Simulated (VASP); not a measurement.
The system is Cu3Sn.

```
Cu Sn
1.0
     5.58735   -0.01226   -0.00280
    -2.80429    4.70577   -0.07150
    -0.00217   -0.06531    4.27234
Cu Sn
6 2
Direct
  0.15775 0.84751 0.75074
  0.30959 0.15653 0.24710
  0.84198 0.68450 0.25230
  0.15760 0.30927 0.75030
  0.69029 0.84697 0.74962
  0.84472 0.15422 0.24982
  0.33268 0.66671 0.24898
  0.66539 0.33429 0.75113
```

The cell comes from a database or a generator and needn't be the stable form of this composition.

The cell isn't the ideal one: cell sheared at random, sigma 0.01, atoms nudged by 0.01 Å.

| Quantity | Value |
| --- | --- |
| Program | VASP 6.6.1 |
| Task | relaxation of cell and atoms |
| Functional | PBE |
| Potentials or basis | VASP PAW PBE potentials, release 64 (Cu, Sn_d) |
| Cutoff | 600 eV |
| k mesh | 5 × 5 × 5 |
| Occupations | methfessel-paxton, width 0.2 eV |
| Spin | no spin polarisation |

At the start: pressure 5.3 GPa; volume 14.02 Å³/atom.

Task: How do energy, volume and symmetry change on relaxing?

Result: Over 12 steps the energy falls by 15.7 meV/atom and the volume is 14.64 Å³/atom (+4.4 %); space group P6_3/mmc (No. 194, to 0.05 Å).

The path:
| step | energy change (eV) | largest force (eV/Å) | pressure (GPa) | volume (Å³) |
| --- | --- | --- | --- | --- |
| 1 | 0.0000 | 0.2222 | 5.33 | 112.16 |
| 2 | -0.0922 | 0.0933 | -2.40 | 119.89 |
| 3 | -0.1074 | 0.0821 | -0.58 | 117.71 |
| 4 | -0.1202 | 0.0680 | -0.05 | 117.36 |
| 5 | -0.1239 | 0.0700 | 0.12 | 117.13 |
| 6 | -0.1244 | 0.0708 | 0.04 | 117.03 |
| 7 | -0.1244 | 0.0711 | 0.07 | 117.01 |
| 8 | -0.1249 | 0.0532 | -0.05 | 117.10 |
| 9 | -0.1252 | 0.0400 | -0.09 | 117.17 |
| 10 | -0.1251 | 0.0229 | -0.15 | 117.31 |
| 11 | -0.1252 | 0.0304 | -0.08 | 117.23 |
| 12 | -0.1254 | 0.0171 | 0.09 | 117.09 |

Final structure:
```
Cu Sn
1.0
     5.60330   -0.00110    0.00008
    -2.80257    4.84795    0.00260
     0.00005    0.00175    4.31077
Cu Sn
6 2
Direct
  0.15504 0.84482 0.75009
  0.30994 0.15562 0.24967
  0.84363 0.68780 0.25046
  0.15612 0.31146 0.74950
  0.68980 0.84486 0.75035
  0.84521 0.15511 0.24989
  0.33349 0.66738 0.24980
  0.66678 0.33296 0.75024
```

Timing: the PBE cell relaxation behind this (8 atoms in its input) took 55 min (wall time) on one MPI rank of Intel Xeon 6975P-C (Granite Rapids). Command: `mpirun -np 1 vasp_std > vasp.out`. The host was shared with other jobs.
